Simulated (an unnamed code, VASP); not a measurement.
# Cross-check of MoSe2 between VASP and the unnamed code

One calculation is typed for both programs; each brings its own data sets. How far apart do they land? Of the first pair: The structure shown is the start of the unnamed-code relaxation below; VASP solves that cell, so the two are compared at the walk's first step.

Program: the unnamed code. Level of theory: plane waves, with VASP 6.6.1 beside it; LDA. Results are calculated unless marked as measured.

### 1. The starting structure

The cell holds 3 atoms: 1 Mo and 2 Se. Its edges and angles: a = 3.288 Å, b = 3.288 Å, c = 30.250 Å, α = 90.0°, β = 90.0°, γ = 120.0°. As first built, before any earlier steps moved the atoms or strained the cell (in the runner's words): one layer cut from the layered crystal. Vacuum lies along c. The height across the vacuum is the one that the program set for its solve, not the one typed.

### 2. The unnamed code: relaxation, LDA

The unnamed code runs on its default PAW (the set named soft_2) files.

The two programs are compared at the cell with which this relaxation starts, whose forces are those of its first step.

input.yaml

```yaml
crystal:
  lattice:
    - [3.2880000014, 0.0, 0.0]
    - [-1.6440000007, 2.8474915288, 0.0]
    - [0.0, 0.0, 19.225]
  atoms:
    - { symbol: Mo, position: [0.0, 0.0, 0.5] }
    - { symbol: Se, position: [0.3333333333, 0.6666666667, 0.41612484] }
    - { symbol: Se, position: [0.3333333333, 0.6666666667, 0.58387516] }
  periodic: [true, true, false]
kpoints:
  mp_grid: { grid: [8, 8, 1] }
scf:
  occupations: { method: fermi_dirac, width: 0.05 }
hamiltonian:
  xc: lda
output:
  forces: true
  stress: true
relax:
  f_tol: 0.02
  max_steps: 50
  cell: {}
```

Started as:

```
$ dft run input.yaml --threads 1 --pin off --max-ram 5120MiB --backend cpu --events-out ev --progress --plain --runs-dir out
```

Numbers of over 12 decimals in the logs are rounded to 6 here.

The program printed:

```text
Warning: crystal.periodic: the lattice vector that does not repeat stood 0.000° off the slab's normal, 19.225 Å along it as the deck builds it. The run solves the slab on a vector along the normal, 30.250 Å long, with every atom where it was (on the deck's vector they left 16.00 Å outside them, and the widest stretch free of ions among them is 1.61 Å). A fractional position that the run reports is one of the run's ce [...]
crystal.periodic: the lattice vector that does not repeat stood 0.000° off the slab's normal, 19.225 Å along it as the deck builds it. The run solves the slab on a vector along the normal, 30.250 Å long, with every atom where it was (on the deck's vector they left 16.00 Å outside them, and the widest stretch free of ions among them is 1.61 Å). A fractional position that the run reports is one of the run's cell, which [...]
Engine: dft, aarch64-unknown-linux-gnu
Pseudopotentials: kind: paw
Pseudopotential: Mo, paw, valence charge 14, recommended cutoff 420 eV (normal), Mo.paw
Pseudopotential: Se, paw, valence charge 16, recommended cutoff 420 eV (normal), Se.paw
Functional definition: SPW92
  exchange = slater_x
  correlation = pw_c
Crystal: 3 atoms, lattice volume = 283.217 Å³
Basis set: ecut = 420 eV, 5645 PW (Γ)
Bands: 28, of which v1, the nominal top of the filled ones, is band 23 counted from 1 (22 counted from 0)
Symmetry: 12 space group operations
Space group: P-6m2 (ITA 187), of the structure as read, at distance tolerance 6.6e-5 Å
k-points: 10 of 64 (time reversal used)
Non-local potential: Mo, projectors of the file, l = 0: 3, l = 1: 2, l = 2: 2, l = 3: 1
Non-local potential: Se, projectors of the file, l = 0: 2, l = 1: 2, l = 2: 3, l = 3: 1
PAW form: soft (Blöchl's): semilocal exchange-correlation on the pseudo side does not see the compensation charge
PAW frozen core: Mo, regenerated for the run's functional, and the local potential with it (the file was generated under x = pbe(κ = 0.804, μ = 0.219515), c = pbe(β = 0.066725))
PAW frozen core: Se, regenerated for the run's functional, and the local potential with it (the file was generated under x = pbe(κ = 0.804, μ = 0.219515), c = pbe(β = 0.066725))
PAW one-centre angular grid: Mo, 590 points (default); XC on 64 Gauss nodes
PAW one-centre angular grid: Se, 590 points (default); XC on 64 Gauss nodes
Initial density: superposition of atomic densities (neutral atoms: chi_scale 0, normalization atom), corrected by the library's trained network
Initial wavefunctions: pseudopotential atomic-orbital guess
Functional: x = slater, c = lda
SCF iter   1: F=—  HF=-15611.404048 eV  |F-HF|=—  |Δ(HF+E_count)|=         —  Δρ=3.17e-3  dr2=8.60e-3  ethr=1.77e-3  ⟨swp⟩=13.5  Hψ=1893  notcnv=0
[...]
SCF iter   1: F=—  HF=-15611.438273 eV  |F-HF|=—  |Δ(HF+E_count)|=         —  Δρ=1.87e-3  dr2=1.01e-2  ethr=2.09e-5  ⟨swp⟩=3.0  Hψ=2001  notcnv=0
preconditioner: auto → Resta (q_TF=auto, 2.023 Å⁻¹)  ε∞=2.2  [insulator: Δε(μ)=1.803 eV  Ē_g=8.545 eV  σ=0.050 eV  W_gap=1.00  n_scr=18 (ndim 8)  ℏωp=9.5 eV  f_vac=0.767  D(μ)=0.00/eV (n_scr^D=0)  ε∞_Penn≈2.2  vacuum switching on, ρ_ref=5.3e-3 e/Å³]
SCF iter   2: F=—  HF=-15611.436547 eV  |F-HF|=—  |Δ(HF+E_count)|=   1.73e-3  Δρ=1.09e-3  dr2=7.41e-3  ethr=2.09e-5  ⟨swp⟩=2.8  Hψ=457  notcnv=0
SCF iter   3: F=—  HF=-15611.435879 eV  |F-HF|=—  |Δ(HF+E_count)|=   6.68e-4  Δρ=7.61e-4  dr2=2.86e-3  ethr=1.61e-5  ⟨swp⟩=3.0  Hψ=453  notcnv=0
SCF iter   4: F=—  HF=-15611.435543 eV  |F-HF|=—  |Δ(HF+E_count)|=   3.37e-4  Δρ=3.41e-4  dr2=4.63e-4  ethr=6.21e-6  ⟨swp⟩=1.9  Hψ=366  notcnv=0
SCF iter   5: F=—  HF=-15611.435482 eV  |F-HF|=—  |Δ(HF+E_count)|=   6.10e-5  Δρ=7.35e-5  dr2=2.28e-5  ethr=1.01e-6  ⟨swp⟩=2.8  Hψ=423  notcnv=0
SCF iter   6: F=—  HF=-15611.435484 eV  |F-HF|=—  |Δ(HF+E_count)|=   2.54e-6  Δρ=9.70e-6  dr2=2.86e-7  ethr=4.95e-8  ⟨swp⟩=2.9  Hψ=487  notcnv=0
SCF iter   7: F=—  HF=-15611.435475 eV  |F-HF|=—  |Δ(HF+E_count)|=   9.21e-6  Δρ=2.03e-6  dr2=2.04e-8  ethr=6.21e-10  ⟨swp⟩=3.8  Hψ=687  notcnv=0
SCF iter   8: F=—  HF=-15611.435475 eV  |F-HF|=—  |Δ(HF+E_count)|=   3.62e-9  Δρ=7.53e-7  dr2=1.63e-9  ethr=4.44e-11  ⟨swp⟩=3.3  Hψ=595  notcnv=0
SCF iter   9: F=—  HF=-15611.435475 eV  |F-HF|=—  |Δ(HF+E_count)|=  7.57e-10  Δρ=1.81e-7  dr2=1.18e-10  ethr=3.55e-12  ⟨swp⟩=3.1  Hψ=593  notcnv=0
SCF iter  10: F=-15611.435475 eV  HF=-15611.435475 eV  |F-HF|=0.00e0  |Δ(HF+E_count)|=  1.31e-10  Δρ=3.38e-8  dr2=3.82e-12  ethr=1.00e-12  ⟨swp⟩=10.9  Hψ=1822  notcnv=0
SCF 3 converged in 10 iterations: F = -15611.435475 eV  dr2 = 3.82e-12
relax step   3: F+E_penalty+E_count = -15611.43547511 eV  Δ(F+E_penalty+E_count) = -2.860e-2 eV  max|allowed force component| = 2.929e-2 eV/Å  Δτ_max = 0.0431 Å  P = -0.309 N/m  Ω = 276.648 Å³  energy of the carried Pulay correction = +2.612e-4 eV  fix = [c, alpha, beta]  reactions: c -0.000 N/m  (10 SCF iters, accepted)
[...]
relax step   4: F+E_penalty+E_count = -15611.43578073 eV  Δ(F+E_penalty+E_count) = -3.056e-4 eV  max|allowed force component| = 9.902e-3 eV/Å  Δτ_max = 0.0006 Å  P = -0.056 N/m  Ω = 275.859 Å³  energy of the carried Pulay correction = +2.930e-4 eV  fix = [c, alpha, beta]  reactions: c -0.000 N/m  (5 SCF iters, dr2 threshold 1.37e-7 eV, accepted)
[...]
relax step   5: F+E_penalty+E_count = -15611.43579611 eV  Δ(F+E_penalty+E_count) = -1.538e-5 eV  max|allowed force component| = 1.986e-4 eV/Å  Δτ_max = 0.0003 Å  P = +0.001 N/m  Ω = 275.729 Å³  energy of the carried Pulay correction = +2.983e-4 eV  fix = [c, alpha, beta]  reactions: c +0.000 N/m  (5 SCF iters, dr2 threshold 4.43e-9 eV, accepted)
[...]
relax step   6: F+E_penalty+E_count = -15611.43551408 eV  Δ(F+E_penalty+E_count) = +2.820e-4 eV  max|allowed force component| = 1.522e-4 eV/Å  Δτ_max = 0.0000 Å  P = -0.000 N/m  Ω = 275.729 Å³  fix = [c, alpha, beta]  reactions: c -0.000 N/m  stress off target by 1.65e-5 N/m on what of the cell is left free  SCF on the basis re-selected at this cell (its energy is not comparable with the rows above)  (6 SCF iters)
basis re-selected at this cell: Δ(F+E_penalty+E_count) = +2.820e-4 eV, ΔP = -0.001 N/m vs the last step (what re-selecting the basis moved, of the pressure what is left beyond the Pulay correction that the steps carried, after the strain that the cell walked since its last selection, with what the two solves' SCF thresholds leave and, on support functions, any second-order correction that the steps lacked; it is no m [...]
SCF converged after 6 iterations
Free energy (F): -15611.435514 eV
Harris-Foulkes:  -15611.435514 eV  (|F-HF|=7.64e-11)
Internal energy: -15611.435514 eV  (E = F + TS)
E sigma→0 (E₀):  -15611.435514 eV
Fermi energy:    -4.782451 eV
--- Per-component energies (eV) ---
  E_band       = -1625.874131
  E_kinetic    = 683.387373
  E_local      = -128911.685153  (includes V_loc(G=0)·N_el)
  E_nonlocal   = -1029.746469
  E_hartree    = 63890.506558
  E_xc         = -391.398174
  E_vxc        = -427.962368  (∫ρ·V_xc dr)
  E_paw        = -6743.646164  (= ΣΔE_a)
  E_vpaw       = 279.121207  (= ΣTr[D̂ρ^β])
  E_aug_tail   = -0.001209  (compensation charges beyond the density's cutoff)
  E_ewald      = 56886.240183
  E_core_change = 4.907541  (= ΣΔE_core)
  E_smearing   = -0.000000  (= −TS)
  E_closure    = 0.000000  (closes the sum)
  Σ components = -15611.435514   (vs F -15611.435514, Δ=0.00e0)
--- Forces (eV/Å), atoms counted from 1 ---
  atom   1  Mo     0.00000000     0.00000000    -0.00000000
  atom   2  Se     0.00000000     0.00000000     0.00015223
  atom   3  Se     0.00000000     0.00000000    -0.00015223
  max |Σ_I F_I| component: 9.25e-18 eV/Å
--- 2D stress c σ (N/m, compression-positive) ---
       -0.000017       0.000000       0.000000
        0.000000      -0.000017       0.000000
        0.000000       0.000000       0.000000
  P = ½ c Tr σ = -0.0000 N/m
--- Relaxed structure (5 steps of the walk, 4 accepted, 1 SCFs on fresh bases) ---
  F+E_penalty+E_count = -15611.43551408 eV   max|allowed force component| = 1.522e-4 eV/Å   (the final SCF, on the basis selected at the relaxed cell)
  cell:  # Å, volume = 275.7287 Å³
    - [3.244240, 0, 0.0]
    - [-1.622120, 2.809594, 0.0]
    - [0.0, 0.0, 30.250000]
  atoms:
    - { symbol: Mo, position: [0, -2.878355989888597e-17, 0.317769] }
    - { symbol: Se, position: [0.333333, 0.666667, 0.263028] }
    - { symbol: Se, position: [0.333333, 0.666667, 0.372510] }
```

Run time: 30 s. Hardware: 1 thread of Arm Neoverse V2, shared host; peak memory 0.41 GiB.

Reading the cycles: dr2 is the Hartree energy of the density residual (eV), the measure of convergence; HF is the Harris–Foulkes estimate of the energy, which meets the free energy F at convergence.

### 3. VASP: single point, LDA, start cell, pair 1

The same cell, functional (in two slightly different forms), mesh and smearing now go to VASP, with its own data sets.

Lines of VASP's logs that name or quote its potential files are left out.

INCAR

```
SYSTEM = MoSe2
PREC = Accurate
ENCUT = 400
EDIFF = 1E-06
NELM = 120
ISMEAR = -1
SIGMA = 0.05
LREAL = .FALSE.
ALGO = Normal
GGA = CA
NBANDS = 19
LASPH = .TRUE.
LORBIT = 11
LWAVE = .FALSE.
LCHARG = .FALSE.
ISIF = 2
LDIPOL = .TRUE.
IDIPOL = 3
DIPOL = 0.5 0.5 0.318
LVHAR = .TRUE.
GGA_COMPAT = .FALSE.
EFERMI = MIDGAP
NELMDL = -8
```

POSCAR

```
MoSe2
1.0
    3.2880000000      0.0000000000      0.0000000000
   -1.6440000000      2.8474920000      0.0000000000
    0.0000000000      0.0000000000     30.2500000000
Mo Se
1 2
Direct
    0.0000000000      0.0000000000      0.3177685950
    0.3333333333      0.6666666667      0.2644628099
    0.3333333333      0.6666666667      0.3710743802
```

KPOINTS

```
Automatic mesh
0
Gamma
8 8 1
0 0 0
```

PAW data sets: Mo_sv and Se (LDA family, release 64).

Started as:

```
$ mpirun -np 1 vasp_std
```

The program printed:

```text
[banner, memory and clock lines left out]
running    1 mpi-ranks, on    1 nodes
 distrk:  each k-point on    1 cores,    1 groups
 distr:  one band on    1 cores,    1 groups

 POSCAR found type information on POSCAR MoSe
 POSCAR found :  2 types and       3 ions
 LDA part: xc-table for (Slater(with rela. corr.)+CA(PZ))
 , standard interpolation
 POSCAR, INCAR and KPOINTS ok, starting setup
 FFT: planning ... GRIDC
 FFT: planning ... GRID_SOFT
 FFT: planning ... GRID
 WAVECAR not read
 entering main loop
       N       E                     dE             d eps       ncg     rms          rms(c)
DAV:   1     0.129040064945E+03    0.12904E+03   -0.11469E+04   532   0.823E+02
DAV:   2    -0.143133435611E+02   -0.14335E+03   -0.14082E+03   561   0.196E+02
DAV:   3    -0.234019969214E+02   -0.90887E+01   -0.90590E+01   506   0.484E+01
DAV:   4    -0.235158450083E+02   -0.11385E+00   -0.11372E+00   470   0.569E+00
DAV:   5    -0.235176312803E+02   -0.17863E-02   -0.17861E-02   484   0.678E-01
DAV:   6    -0.235176756023E+02   -0.44322E-04   -0.44322E-04   492   0.986E-02
DAV:   7    -0.235176770174E+02   -0.14150E-05   -0.14150E-05   487   0.155E-02
DAV:   8    -0.235176770721E+02   -0.54697E-07   -0.54619E-07   436   0.284E-03    0.198E+01
DAV:   9    -0.228153562847E+02    0.70232E+00   -0.72526E+00   410   0.174E+01    0.527E+00
DAV:  10    -0.226611428638E+02    0.15421E+00   -0.41419E+00   428   0.121E+01    0.543E+00
DAV:  11    -0.224817321040E+02    0.17941E+00   -0.84166E-01   434   0.586E+00    0.805E-01
DAV:  12    -0.224797412865E+02    0.19908E-02   -0.30507E-02   428   0.101E+00    0.512E-01
DAV:  13    -0.224784327245E+02    0.13086E-02   -0.65594E-03   410   0.567E-01    0.679E-02
DAV:  14    -0.224784831096E+02   -0.50385E-04   -0.37702E-04   486   0.118E-01    0.460E-02
[...]
DAV:  18    -0.224794374398E+02   -0.16063E-03   -0.17761E-05   418   0.163E-02    0.764E-03
DAV:  19    -0.224795457117E+02   -0.10827E-03   -0.56775E-06   392   0.608E-03    0.260E-03
DAV:  20    -0.224796024299E+02   -0.56718E-04   -0.31555E-06   373   0.551E-03    0.237E-03
DAV:  21    -0.224796137198E+02   -0.11290E-04   -0.45249E-07   390   0.184E-03    0.150E-03
DAV:  22    -0.224796240412E+02   -0.10321E-04   -0.42272E-07   330   0.195E-03    0.464E-04
DAV:  23    -0.224796264643E+02   -0.24231E-05   -0.36209E-08   305   0.558E-04    0.556E-04
DAV:  24    -0.224796296002E+02   -0.31359E-05   -0.96253E-08   309   0.926E-04    0.113E-04
DAV:  25    -0.224796301466E+02   -0.54644E-06   -0.33882E-09   265   0.270E-04
   1 F= -.22479630E+02 E0= -.22479630E+02  d E =-.118597E-07
```

[end of part 1 of 2]

[Lines on the potential files, build, host, timing and source positions are cut from VASP's logs without a mark.]

[Logs are printed without paths, hosts, clocks, repeated set-up lines and the standing remarks that a program may print on its own settings, such as how far it seeks lower states.]

[Hosts, paths, dates, database ids (printed as entryN), source tags and the programs' standing remarks are cut or masked in the printed files.]

[VASP runs that did not converge can be left out without a line of their own.]
